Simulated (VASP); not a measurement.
# Settings for GaAs: effective masses

GaAs, F-43m (no. 216), 2 atoms in the cell. PBE, effective masses by finite differences; PAW potentials As, Ga_d (PBE set). VASP 6.6.1.

Wanted: masses at the band edges within 5 %; gap between the edges within 0.01 eV.

POSCAR:
```
GaAs
1.0
    0.0000000000      2.8268500000      2.8268500000
    2.8268500000      0.0000000000      2.8268500000
    2.8268500000      2.8268500000      0.0000000000
As Ga
1 1
Direct
    0.7500000000      0.7500000000      0.7500000000
    0.0000000000      0.0000000000      0.0000000000
```

The series start from Step in k (1/Å): 0.02; Cutoff ENCUT (eV): 500; k mesh: 7 × 7 × 7; SCF threshold EDIFF (eV): 1e-8. Each series keeps the choices made before it, and each single choice may use up half of a tolerance.

## Step in k (1/Å)

| Step in k (1/Å) | Masses at the band edges, largest deviation | Gap between the edges (eV) | Time (s) |
|---|---|---|---|
| 0.1 | 113 % | 0.519 | 36 |
| 0.05 | 41 % | 0.519 | 36 |
| 0.02 | 7.2 % | 0.519 | 36 |
| 0.008 (reference) | 0 % | 0.519 | 36 |

## Cutoff ENCUT (eV)

| Cutoff ENCUT (eV) | Masses at the band edges, largest deviation | Gap between the edges (eV) | Time (s) |
|---|---|---|---|
| 300 | 0.33 % | 0.519 | 15 |
| 400 | 0.33 % | 0.519 | 28 |
| 500 | 0.33 % | 0.519 | 36 |
| 700 (reference) | 0 % | 0.519 | 52 |

## k mesh

| k mesh | Masses at the band edges, largest deviation | Gap between the edges (eV) | Time (s) |
|---|---|---|---|
| 3 × 3 × 3 | 5.3 % | 0.494 | 15 |
| 5 × 5 × 5 | 0.99 % | 0.514 | 15 |
| 7 × 7 × 7 | 0.33 % | 0.519 | 15 |
| 9 × 9 × 9 | 0.029 % | 0.520 | 17 |
| 12 × 12 × 12 (reference) | 0 % | 0.520 | 20 |

## SCF threshold EDIFF (eV)

| SCF threshold EDIFF (eV) | Masses at the band edges, largest deviation | Gap between the edges (eV) | Time (s) |
|---|---|---|---|
| 0.0001 | 0.029 % | 0.519 | 12 |
| 1e-6 | 0 % | 0.519 | 14 |
| 1e-8 (reference) | 0 % | 0.519 | 15 |

## Question

The rows run from the loosest to the tightest. For each series: choose the loosest value from which every tighter one stays within half of the tolerance.

## Answer

- Step in k (1/Å): 0.008, the tightest run, since the next looser one is off by more than half of the tolerance (convergence isn't shown beyond it)
- Cutoff ENCUT (eV): 300
- k mesh: 7 × 7 × 7
- SCF threshold EDIFF (eV): 0.0001

## All choices together

| Input | Masses at the band edges, largest deviation | Gap between the edges (eV) | Time (s) |
|---|---|---|---|
| program defaults, k points 0.5 per Å apart (naive) | 4.6 % | 0.505 | 6.0 |
| chosen settings | 0.65 % | 0.519 | 12 |
| reference settings throughout | 0 % | 0.521 | 82 |

The chosen settings stay within the tolerance of the reference run, but the reference itself isn't shown to be converged in: Step in k (1/Å).

## The input

INCAR.step1:
```
SYSTEM = GaAs
PREC = Accurate
ENCUT = 300
EDIFF = 1E-4
ISMEAR = 0
SIGMA = 0.02
LASPH = .TRUE.
LREAL = .FALSE.
ALGO = Normal
NELM = 120
LWAVE = .TRUE.
LCHARG = .FALSE.
NBANDS = 16
KPAR = 2
GGA = PE
```

INCAR.step2, as INCAR.step1 but for:
```
+ ISTART = 1
+ LORBIT = 10
```

INCAR.step3, as INCAR.step2 but for:
```
- LWAVE = .TRUE.
+ LWAVE = .FALSE.
```

KPOINTS:
```
Automatic mesh
0
Gamma
  7 7 7
  0 0 0
```

KPOINTS_OPT.step1:
```
path GXWKGLUWLK,UX
16
line-mode
reciprocal
 0.0000000000  0.0000000000  0.0000000000  G
 0.5000000000  0.0000000000  0.5000000000  X

 0.5000000000  0.0000000000  0.5000000000  X
 0.5000000000  0.2500000000  0.7500000000  W

 0.5000000000  0.2500000000  0.7500000000  W
 0.3750000000  0.3750000000  0.7500000000  K

 0.3750000000  0.3750000000  0.7500000000  K
 0.0000000000  0.0000000000  0.0000000000  G

 0.0000000000  0.0000000000  0.0000000000  G
[... 6 lines left out ...]
 0.5000000000  0.2500000000  0.7500000000  W

 0.5000000000  0.2500000000  0.7500000000  W
 0.5000000000  0.5000000000  0.5000000000  L

 0.5000000000  0.5000000000  0.5000000000  L
 0.3750000000  0.3750000000  0.7500000000  K

 0.6250000000  0.2500000000  0.6250000000  U
 0.5000000000  0.0000000000  0.5000000000  X
```

KPOINTS_OPT.step2:
```
band edges and their surroundings
46
Reciprocal
  0.0000000000   0.0000000000   0.0000000000 1
  0.0000000000   0.0134972145   0.0134972145 1
 -0.0000000000  -0.0134972145  -0.0134972145 1
  0.0134972145   0.0000000000   0.0134972145 1
 -0.0134972145   0.0000000000  -0.0134972145 1
  0.0134972145   0.0134972145  -0.0000000000 1
 -0.0134972145  -0.0134972145   0.0000000000 1
  0.0134972145   0.0134972145   0.0269944291 1
 -0.0134972145   0.0134972145  -0.0000000000 1
[... 30 lines left out ...]
  0.0000000000  -0.0134972145   0.0134972145 1
 -0.0000000000   0.0134972145  -0.0134972145 1
 -0.0269944291  -0.0134972145  -0.0134972145 1
  0.0095439719   0.0095439719   0.0190879438 1
 -0.0095439719  -0.0095439719  -0.0190879438 1
  0.0155852409   0.0155852409   0.0155852409 1
 -0.0155852409  -0.0155852409  -0.0155852409 1
```

KPOINTS_OPT.step3:
```
band edges and their surroundings
46
Reciprocal
  0.0000000000   0.0000000000   0.0000000000 1
  0.0000000000   0.0035992572   0.0035992572 1
 -0.0000000000  -0.0035992572  -0.0035992572 1
  0.0035992572   0.0000000000   0.0035992572 1
 -0.0035992572   0.0000000000  -0.0035992572 1
  0.0035992572   0.0035992572  -0.0000000000 1
 -0.0035992572  -0.0035992572   0.0000000000 1
  0.0035992572   0.0035992572   0.0071985144 1
 -0.0035992572   0.0035992572  -0.0000000000 1
[... 30 lines left out ...]
  0.0000000000  -0.0035992572   0.0035992572 1
 -0.0000000000   0.0035992572  -0.0035992572 1
 -0.0071985144  -0.0035992572  -0.0035992572 1
  0.0025450592   0.0025450592   0.0050901184 1
 -0.0025450592  -0.0025450592  -0.0050901184 1
  0.0041560642   0.0041560642   0.0041560642 1
 -0.0041560642  -0.0041560642  -0.0041560642 1
```

Commands (each step's output is kept before the next begins):
```
cat potpaw_PBE.64/As/POTCAR potpaw_PBE.64/Ga_d/POTCAR > POTCAR
cp INCAR.step1 INCAR
cp KPOINTS_OPT.step1 KPOINTS_OPT
mpirun -np 2 vasp_std > vasp.out
cp INCAR.step2 INCAR
cp KPOINTS_OPT.step2 KPOINTS_OPT
mpirun -np 2 vasp_std > vasp.out
cp INCAR.step3 INCAR
cp KPOINTS_OPT.step3 KPOINTS_OPT
mpirun -np 2 vasp_std > vasp.out
```

The chosen input took VASP 6.6.1 12 s on 2 cores (Intel Xeon 6975P-C (Granite Rapids)), a shared host.

## An input that fails: step far under the noise of the levels

It runs to its end, but against the starting run it is off by 27 % in the masses at the band edges, 0.000 eV in the gap between the edges.

Step in k (1/Å): 0.02 becomes 0.0005.

Changed tags against the starting input:
```
(step 3)
- EDIFF = 1e-08
+ EDIFF = 0.0001
```
